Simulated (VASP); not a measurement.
# LaB6 (Pm-3m) in VASP: further runs

Aim: see how the results for LaB6 move with the level of theory and the settings. Levels: BLYP+D3(BJ), BLYP. Tasks: relaxation of cell and atoms.

All numbers are computed with VASP 6.6.1; they aren't measurements. Logs are shortened: lines on timing, memory, paths and dates and some standing lists are left out, and cuts for length are marked.

## Step 1: The cell of the first run

The structure is cubic, space group Pm-3m (No. 221). The conventional cell has a = 4.157 Å, b = 4.157 Å, c = 4.157 Å, α = 90.00°, β = 90.00°, γ = 90.00°. La (site symmetry m-3m) has 24 B at 3.05 Å within 4.0 Å. B (site symmetry 4mm) has 5 B at 1.64 to 1.78 Å within 2.2 Å.

## Step 2: Relaxation of cell and atoms, BLYP+D3(BJ)

Contents of INCAR:

```
SYSTEM = LaB6
  PREC = Accurate
  ENCUT = 600
  EDIFF = 1E-6
  ISMEAR = 0
  SIGMA = 0.1
  LREAL = .FALSE.
  LASPH = .TRUE.
  NELM = 80
  ALGO = Normal
  ISIF = 3
  LWAVE = .FALSE.
  LCHARG = .FALSE.
  GGA = B5
  ALDAX = 1.0
  AGGAX = 1.0
  AGGAC = 1.0
  ALDAC = 0.0
  IVDW = 12
  VDW_S6 = 1.0
  VDW_S8 = 2.6996
  VDW_A1 = 0.4298
  VDW_A2 = 4.2359
  IBRION = 2
  NSW = 80
  EDIFFG = -0.005
```

Contents of KPOINTS:

```
Automatic mesh
0
G
  8 8 8
  0 0 0
```

Contents of POSCAR:

```
LaB6
1.0
    4.1570000000      0.0000000000      0.0000000000
    0.0000000000      4.1570000000      0.0000000000
    0.0000000000      0.0000000000      4.1570000000
La B
1 6
Direct
    0.0000000000      0.0000000000      0.0000000000
    0.1975000000      0.5000000000      0.5000000000
    0.5000000000      0.1975000000      0.5000000000
    0.8025000000      0.5000000000      0.5000000000
    0.5000000000      0.8025000000      0.5000000000
    0.5000000000      0.5000000000      0.1975000000
    0.5000000000      0.5000000000      0.8025000000
```

Potentials or basis: VASP PAW PBE potentials, release 64 (La, B).

Command:

```console
$ cat potpaw_PBE.64/La/POTCAR potpaw_PBE.64/B/POTCAR > POTCAR
$ mpirun -np 1 vasp_std > vasp.out
```

OUTCAR:

```text
SYSTEM = LaB6
   PREC = Accurate
   ENCUT = 600
   EDIFF = 1E-6
   ISMEAR = 0
   LREAL = .FALSE.
   LASPH = .TRUE.
   NELM = 80
   ISIF = 3
   GGA = B5
   IVDW = 12
   IBRION = 2
   NSW = 80
   EDIFFG = -0.005
 IVDW          = 12

 ion  position               nearest neighbor table
   1  0.000  0.000  0.000-
   2  0.197  0.500  0.500-   4 1.64   3 1.78   5 1.78   6 1.78   7 1.78
   3  0.500  0.197  0.500-   5 1.64   4 1.78   2 1.78   6 1.78   7 1.78
   4  0.803  0.500  0.500-   2 1.64   3 1.78   5 1.78   6 1.78   7 1.78
   5  0.500  0.803  0.500-   3 1.64   2 1.78   4 1.78   6 1.78   7 1.78
   6  0.500  0.500  0.197-   7 1.64   3 1.78   4 1.78   5 1.78   2 1.78
   7  0.500  0.500  0.803-   6 1.64   3 1.78   4 1.78   5 1.78   2 1.78

  LATTYP: Found a simple cubic cell.
 ALAT       =     4.1570000000

  Lattice vectors:

 A1 = (   4.1570000000,   0.0000000000,   0.0000000000)
 A2 = (   0.0000000000,   4.1570000000,   0.0000000000)
 A3 = (   0.0000000000,   0.0000000000,   4.1570000000)

Analysis of symmetry for initial positions (statically):
=====================================================================
 Subroutine PRICEL returns:
 Original cell was already a primitive cell.

 Routine SETGRP: Setting up the symmetry group for a
 simple cubic supercell.

 Subroutine GETGRP returns: Found 48 space group operations
 (whereof 48 operations were pure point group operations)
 out of a pool of 48 trial point group operations.

The static configuration has the point symmetry O_h .

Analysis of symmetry for dynamics (positions and initial velocities):
=====================================================================
 Subroutine PRICEL returns:
 Original cell was already a primitive cell.

 Routine SETGRP: Setting up the symmetry group for a
 simple cubic supercell.

 Subroutine GETGRP returns: Found 48 space group operations
 (whereof 48 operations were pure point group operations)
 out of a pool of 48 trial point group operations.

The dynamic configuration has the point symmetry O_h .

 Subroutine INISYM returns: Found 48 space group operations
 (whereof 48 operations are pure point group operations),
 and found     1 'primitive' translations

----------------------------------------------------------------------------------------

                                     Primitive cell

  volume of cell :      71.8357

  direct lattice vectors                    reciprocal lattice vectors
     4.157000000  0.000000000  0.000000000     0.240558095  0.000000000  0.000000000
     0.000000000  4.157000000  0.000000000     0.000000000  0.240558095  0.000000000
     0.000000000  0.000000000  4.157000000     0.000000000  0.000000000  0.240558095

  length of vectors
[... 79 lines left out ...]
   ions per type =               1   6
   NGX,Y,Z   is equivalent  to a cutoff of  14.40, 14.40, 14.40 a.u.
   NGXF,Y,Z  is equivalent  to a cutoff of  28.79, 28.79, 28.79 a.u.
 SYSTEM =  LaB6
   PREC   = accura    normal or accurate (medium, high low for compatibility)
   ISTART =      0    job   : 0-new  1-cont  2-samecut
   ICHARG =      2    charge: 1-file 2-atom 10-const
   ISPIN  =      1    spin polarized calculation?
   LNONCOLLINEAR =      F non collinear calculations
   LSORBIT =      F    spin-orbit coupling
   LASPH  =      T    aspherical Exc in radial PAW
   ENCUT  =  600.0 eV  44.10 Ry    6.64 a.u.   8.30  8.30  8.30*2*pi/ulx,y,z
   NELM   =     80;   NELMIN=  2; NELMDL= -5     # of ELM steps
   EDIFF  = 0.1E-05   stopping-criterion for ELM
   LREAL  =      F    real-space projection
   EDIFFG = -.5E-02   stopping-criterion for IOM
   NSW    =     80    number of steps for IOM
   IBRION =      2    ionic relax: 0-MD 1-quasi-New 2-CG
   NFREE  =      1    steps in history (QN), initial steepest desc. (CG)
   ISIF   =      3    stress and relaxation
   ISYM   =      2    0-nonsym 1-usesym 2-fastsym
   POTIM  = 0.5000    time-step for ionic-motion
   TEBEG  =    0.0;   TEEND  =   0.0 temperature during run
   PSTRESS=    0.0 pullay stress
   NELECT =      29.0000    total number of electrons
   NUPDOWN=      -1.0000    fix difference up-down
   EMIN   =  10.00;   EMAX   =-10.00  energy-range for DOS
   EFERMI =   0.00;   METHOD = LEGACY
   ISMEAR =     0;   SIGMA  =   0.10  broadening in eV -4-tet -1-fermi 0-gaus
   EFERMI_NEDOS =   21; number of points for ismear=-14 and -15
   IALGO  =     38    algorithm
   IMIX   =      4    mixing-type and parameters
     AMIX     =   0.40;   BMIX     =  1.00
     AMIX_MAG =   1.60;   BMIX_MAG =  1.00
  volume/ion in A,a.u.               =      10.26        69.25
  Fermi-wavevector in a.u.,A,eV,Ry     =   1.209932  2.286439 19.918037  1.463934
  Thomas-Fermi vector in A             =   2.345494
   LORBIT       =      0    0 simple, 1 ext, 2 COOP (PROOUT), +10 PAW based schemes
   GGA     = B5    functional components
   LHFCALC =     F    Hartree Fock is set to
   AEXX    =    0.0000 exact exchange contribution
   IVDW    =    12    specifies the selected vdW correction
   LEPSILON=     F    determine dielectric tensor
   LRPA    =     F    only Hartree local field effects (RPA)
 conjugate gradient relaxation of ions
 non-spin polarized calculation
 Gauss-broadening in eV      SIGMA  =   0.10
  energy-cutoff  :      600.00
  volume of cell :       71.84
 maximum number of plane-waves:      2440
 NGX is ok and might be reduce to    36
   NGX = 17   NGY = 17   NGZ = 17

--------------------------------------- Ionic step        1  -------------------------------------------

 number of electron      29.0000000 magnetization

 Free energy of the ion-electron system (eV)
  ---------------------------------------------------
  ext. energy  EPLUGINS =         0.00000000
  ---------------------------------------------------
  free energy    TOTEN  =       -44.20623068 eV

  energy without entropy =      -44.20108072  energy(sigma->0) =      -44.20365570

------------------------ aborting loop because EDIFF is reached ----------------------------------------

 Edisp (eV)   -4.05744

 E8    (eV) :    -2.9321
[... 306 lines left out ...]
--------------------------------------- Ionic step        8  -------------------------------------------

 number of electron      28.9999999 magnetization

 Free energy of the ion-electron system (eV)
  ---------------------------------------------------
  ext. energy  EPLUGINS =         0.00000000
  ---------------------------------------------------
  free energy    TOTEN  =       -44.13657509 eV

  energy without entropy =      -44.13206864  energy(sigma->0) =      -44.13432187

 E-fermi :   9.3014     XC(G=0): -10.7259

 val. band max:        9.1971169534   @ k =   0.3750   0.2500   0.1250
 cond. band min:       9.3101139630   @ k =   0.2500   0.2500   0.0000
 fundamental gap:      0.1129970097
 Fermi energy:         9.3013986782

 k-point     1 :       0.0000    0.0000    0.0000
  band No.  band energies     occupation
      1     -23.7616      2.00000
      2      -7.4767      2.00000
      3      -7.4767      2.00000
      4      -7.4767      2.00000
      5      -6.2345      2.00000
      6       1.3887      2.00000
[... 481 lines left out ...]
      5      -5.5934      2.00000
      6      -0.3236      2.00000
[... 10 lines left out ...]
     17      11.0656      0.00000
     18      11.0923      0.00000

 [... further k-points ...]

------------------------ aborting loop because EDIFF is reached ----------------------------------------

 Edisp (eV)   -4.17802

 E8    (eV) :    -3.0182
[... 30 lines left out ...]
  FREE ENERGIE OF THE ION-ELECTRON SYSTEM (eV)
  ---------------------------------------------------
  free  energy   TOTEN  =       -48.3145908723 eV

  energy  without entropy=      -48.3100844218  energy(sigma->0) =      -48.31233765

 reached required accuracy - stopping structural energy minimisation
```

CONTCAR:

```text
LaB6
   1.00000000000000
     4.1151247011886714    0.0000000000000000   -0.0000000000000000
     0.0000000000000000    4.1151247011886714   -0.0000000000000000
     0.0000000000000000    0.0000000000000000    4.1151247011886714
  La              B
     1     6
Direct
     0.0000000000000000    0.0000000000000000    1.0000000000000000
     0.1993588605448877    0.5000000000000000    0.5000000000000000
     0.5000000000000000    0.1993588605448877    0.5000000000000000
     0.8006411394551124    0.5000000000000000    0.5000000000000000
     0.5000000000000000    0.8006411394551124    0.5000000000000000
     0.5000000000000000    0.5000000000000000    0.1993588605448877
     0.5000000000000000    0.5000000000000000    0.8006411394551124

  0.00000000E+00  0.00000000E+00  0.00000000E+00
  0.00000000E+00  0.00000000E+00  0.00000000E+00
  0.00000000E+00  0.00000000E+00  0.00000000E+00
  0.00000000E+00  0.00000000E+00  0.00000000E+00
  0.00000000E+00  0.00000000E+00  0.00000000E+00
  0.00000000E+00  0.00000000E+00  0.00000000E+00
  0.00000000E+00  0.00000000E+00  0.00000000E+00
```

Wall time 7 min (1 thread of Intel Xeon Platinum 8259CL at 2.50GHz (Skylake/Cascade Lake), shared host); peak memory 0.26 GiB.

What came out:

| Item | Value |
| --- | --- |
| Free energy | -48.3146 eV |
| Relaxed volume | 9.96 Å³/atom |
| Relaxed cell | a = 4.115 Å, b = 4.115 Å, c = 4.115 Å, α = 90.00°, β = 90.00°, γ = 90.00° |
| Space group after relaxing (to 0.05 Å) | Pm-3m (No. 221) |
| Energy gained by relaxing | 7.3 meV/atom |
| Ionic steps | 8 |
| Pressure after relaxing | 0.0 GPa |
| Largest force after relaxing | 0.004 eV/Å |
| Dispersion energy per atom | -0.597 eV |

Forces on the atoms (eV/Å):
```
La   0.000  0.000  0.000
B    0.004  0.000  0.000
B    0.000  0.004  0.000
B   -0.004  0.000  0.000
B    0.000 -0.004  0.000
B    0.000  0.000  0.004
B    0.000  0.000 -0.004
```

The path:
| step | energy change (eV) | largest force (eV/Å) | pressure (GPa) | volume (Å³) |
| --- | --- | --- | --- | --- |
| 1 | 0.0000 | 0.5600 | -5.49 | 71.84 |
| 2 | 0.0476 | 1.3497 | 5.25 | 68.24 |
| 3 | -0.0464 | 0.1798 | -1.40 | 70.30 |
| 4 | -0.0485 | 0.1565 | 0.94 | 69.30 |
| 5 | -0.0509 | 0.0107 | -0.07 | 69.72 |
| 6 | -0.0509 | 0.0146 | -0.04 | 69.71 |
| 7 | -0.0509 | 0.0124 | 0.12 | 69.66 |
| 8 | -0.0509 | 0.0037 | 0.03 | 69.69 |

Final structure:
```yaml
crystal:
  lattice:
    - [4.11512, 0.00000, 0.00000]
    - [0.00000, 4.11512, 0.00000]
    - [0.00000, 0.00000, 4.11512]
  atoms:
    - { symbol: La, position: [0.00000, 0.00000, 0.00000] }
    - { symbol: B, position: [0.19936, 0.50000, 0.50000] }
    - { symbol: B, position: [0.50000, 0.19936, 0.50000] }
    - { symbol: B, position: [0.80064, 0.50000, 0.50000] }
    - { symbol: B, position: [0.50000, 0.80064, 0.50000] }
    - { symbol: B, position: [0.50000, 0.50000, 0.19936] }
    - { symbol: B, position: [0.50000, 0.50000, 0.80064] }
```

Caveat: the PAW data sets were made with another functional, which shifts forces and pressure a little; spin-orbit coupling is left out, which moves the levels of the heavy elements; pairwise dispersion overbinds metals, which lowers pressure and volume.

## Step 3: Relaxation of cell and atoms, BLYP

Contents of INCAR:

```
SYSTEM = LaB6
PREC     = Accurate       ! precision mode
ENCUT    = 600            ! plane-wave cutoff, eV
EDIFF    = 1E-7           ! SCF threshold, eV
ISMEAR   = 0              ! smearing method
SIGMA    = 0.1            ! smearing width, eV
LREAL    = .FALSE.        ! projectors in reciprocal space
LASPH    = .TRUE.         ! aspherical terms in the spheres
NELM     = 80             ! most SCF steps
ALGO     = Normal         ! electronic algorithm
ISIF     = 3              ! what is computed and relaxed
LWAVE    = .FALSE.        ! write WAVECAR
LCHARG   = .FALSE.        ! write CHGCAR
GGA      = B5             ! functional
ALDAX    = 1.0          
AGGAX    = 1.0          
AGGAC    = 1.0          
ALDAC    = 0.0          
IBRION   = 2              ! ionic algorithm
NSW      = 80             ! ionic steps
EDIFFG   = -0.005         ! ionic threshold
```

KPOINTS is that of step 2.

POSCAR is that of step 2.

Potentials or basis: VASP PAW PBE potentials, release 64 (La, B).

Command:

```console
$ cat potpaw_PBE.64/La/POTCAR potpaw_PBE.64/B/POTCAR > POTCAR
$ mpirun -np 1 vasp_std > vasp.out
```

OUTCAR:

```text
SYSTEM = LaB6
   PREC = Accurate
   ENCUT = 600
   EDIFF = 1E-7
   ISMEAR = 0
   LREAL = .FALSE.
   LASPH = .TRUE.
   NELM = 80
   ISIF = 3
   GGA = B5
   IBRION = 2
   NSW = 80
   EDIFFG = -0.005

 ion  position               nearest neighbor table
   1  0.000  0.000  0.000-
   2  0.197  0.500  0.500-   4 1.64   3 1.78   5 1.78   6 1.78   7 1.78
   3  0.500  0.197  0.500-   5 1.64   4 1.78   2 1.78   6 1.78   7 1.78
   4  0.803  0.500  0.500-   2 1.64   3 1.78   5 1.78   6 1.78   7 1.78
   5  0.500  0.803  0.500-   3 1.64   2 1.78   4 1.78   6 1.78   7 1.78
   6  0.500  0.500  0.197-   7 1.64   3 1.78   4 1.78   5 1.78   2 1.78
   7  0.500  0.500  0.803-   6 1.64   3 1.78   4 1.78   5 1.78   2 1.78

  LATTYP: Found a simple cubic cell.
 ALAT       =     4.1570000000

  Lattice vectors:

 A1 = (   4.1570000000,   0.0000000000,   0.0000000000)
 A2 = (   0.0000000000,   4.1570000000,   0.0000000000)
 A3 = (   0.0000000000,   0.0000000000,   4.1570000000)

Analysis of symmetry for initial positions (statically):
=====================================================================
 Subroutine PRICEL returns:
[... 189 lines left out ...]
  --------------------------------------------------------------------------------------
  -------------------------------------------------------------------------------------
  Total        1.4501882      1.4501882      1.4501882     -0.0000000      0.0000000     -0.0000000
  in kB       32.3440848     32.3440848     32.3440848     -0.0000000      0.0000000     -0.0000000
  external PRESSURE =      32.3440848 kB  Pullay stress =       0.0000000 kB
[... 151 lines left out ...]
--------------------------------------- Ionic step        5  -------------------------------------------

 number of electron      29.0000001 magnetization

 Free energy of the ion-electron system (eV)
  ---------------------------------------------------
  ext. energy  EPLUGINS =         0.00000000
  ---------------------------------------------------
  free energy    TOTEN  =       -44.23865877 eV

  energy without entropy =      -44.23386965  energy(sigma->0) =      -44.23626421

 E-fermi :   8.8356     XC(G=0): -10.5070

 val. band max:        8.7338726279   @ k =   0.3750   0.2500   0.1250
 cond. band min:       8.8438254909   @ k =   0.2500   0.2500   0.0000
 fundamental gap:      0.1099528630
 Fermi energy:         8.8355950404

 k-point     1 :       0.0000    0.0000    0.0000
  band No.  band energies     occupation
      1     -24.4016      2.00000
      2      -8.0865      2.00000
      3      -8.0865      2.00000
      4      -8.0865      2.00000
      5      -6.4050      2.00000
      6       1.1315      2.00000
[... 481 lines left out ...]
      5      -5.7875      2.00000
      6      -0.7052      2.00000
[... 10 lines left out ...]
     17      10.3942      0.00000
     18      10.4187      0.00000

 [... further k-points ...]

------------------------ aborting loop because EDIFF is reached ----------------------------------------

  FORCE on cell =-STRESS in cart. coord.  units (eV):
  Direction    XX          YY          ZZ          XY          YZ          ZX
  --------------------------------------------------------------------------------------
  -------------------------------------------------------------------------------------
  Total       -0.0059033     -0.0059033     -0.0059033     -0.0000000      0.0000000     -0.0000000
  in kB       -0.1289315     -0.1289315     -0.1289315     -0.0000000      0.0000000     -0.0000000
  external PRESSURE =      -0.1289315 kB  Pullay stress =       0.0000000 kB
[... 22 lines left out ...]
  FREE ENERGIE OF THE ION-ELECTRON SYSTEM (eV)
  ---------------------------------------------------
  free  energy   TOTEN  =       -44.2386587726 eV

  energy  without entropy=      -44.2338696461  energy(sigma->0) =      -44.23626421

 reached required accuracy - stopping structural energy minimisation
```

Wall time 5.5 min (1 thread of Intel Xeon Platinum 8259CL at 2.50GHz (Skylake/Cascade Lake), shared host); peak memory 0.25 GiB.

Results:

* Free energy: -44.2387 eV
* Relaxed volume: 10.48 Å³/atom
* Relaxed cell: a = 4.186 Å, b = 4.186 Å, c = 4.186 Å, α = 90.00°, β = 90.00°, γ = 90.00°
* Space group after relaxing (to 0.05 Å): Pm-3m (No. 221)
* Energy gained by relaxing: 4.6 meV/atom
* Ionic steps: 5
* Pressure after relaxing: 0.0 GPa
* Largest force after relaxing: 0.003 eV/Å

Forces on the atoms (eV/Å):
```
La   0.000  0.000  0.000
B   -0.003  0.000  0.000
B    0.000 -0.003  0.000
B    0.003  0.000  0.000
B    0.000  0.003  0.000
B    0.000  0.000 -0.003
B    0.000  0.000  0.003
```

The path:
```tsv
step	energy change (eV)	largest force (eV/Å)	pressure (GPa)	volume (Å³)
1	0.0000	0.5598	3.23	71.84
2	0.0116	0.8550	-0.54	74.01
3	-0.0296	0.1173	1.34	72.81
4	-0.0306	0.0855	-1.08	73.81
5	-0.0324	0.0035	-0.01	73.36
```

Final structure:
```yaml
crystal:
  lattice:
    - [4.18616, 0.00000, 0.00000]
    - [0.00000, 4.18616, 0.00000]
    - [0.00000, 0.00000, 4.18616]
  atoms:
    - { symbol: La, position: [0.00000, 0.00000, 0.00000] }
    - { symbol: B, position: [0.20008, 0.50000, 0.50000] }
    - { symbol: B, position: [0.50000, 0.20008, 0.50000] }
    - { symbol: B, position: [0.79992, 0.50000, 0.50000] }
    - { symbol: B, position: [0.50000, 0.79992, 0.50000] }
    - { symbol: B, position: [0.50000, 0.50000, 0.20008] }
    - { symbol: B, position: [0.50000, 0.50000, 0.79992] }
```

Caveat: the PAW data sets were made with another functional, which shifts forces and pressure a little; spin-orbit coupling is left out, which moves the levels of the heavy elements.
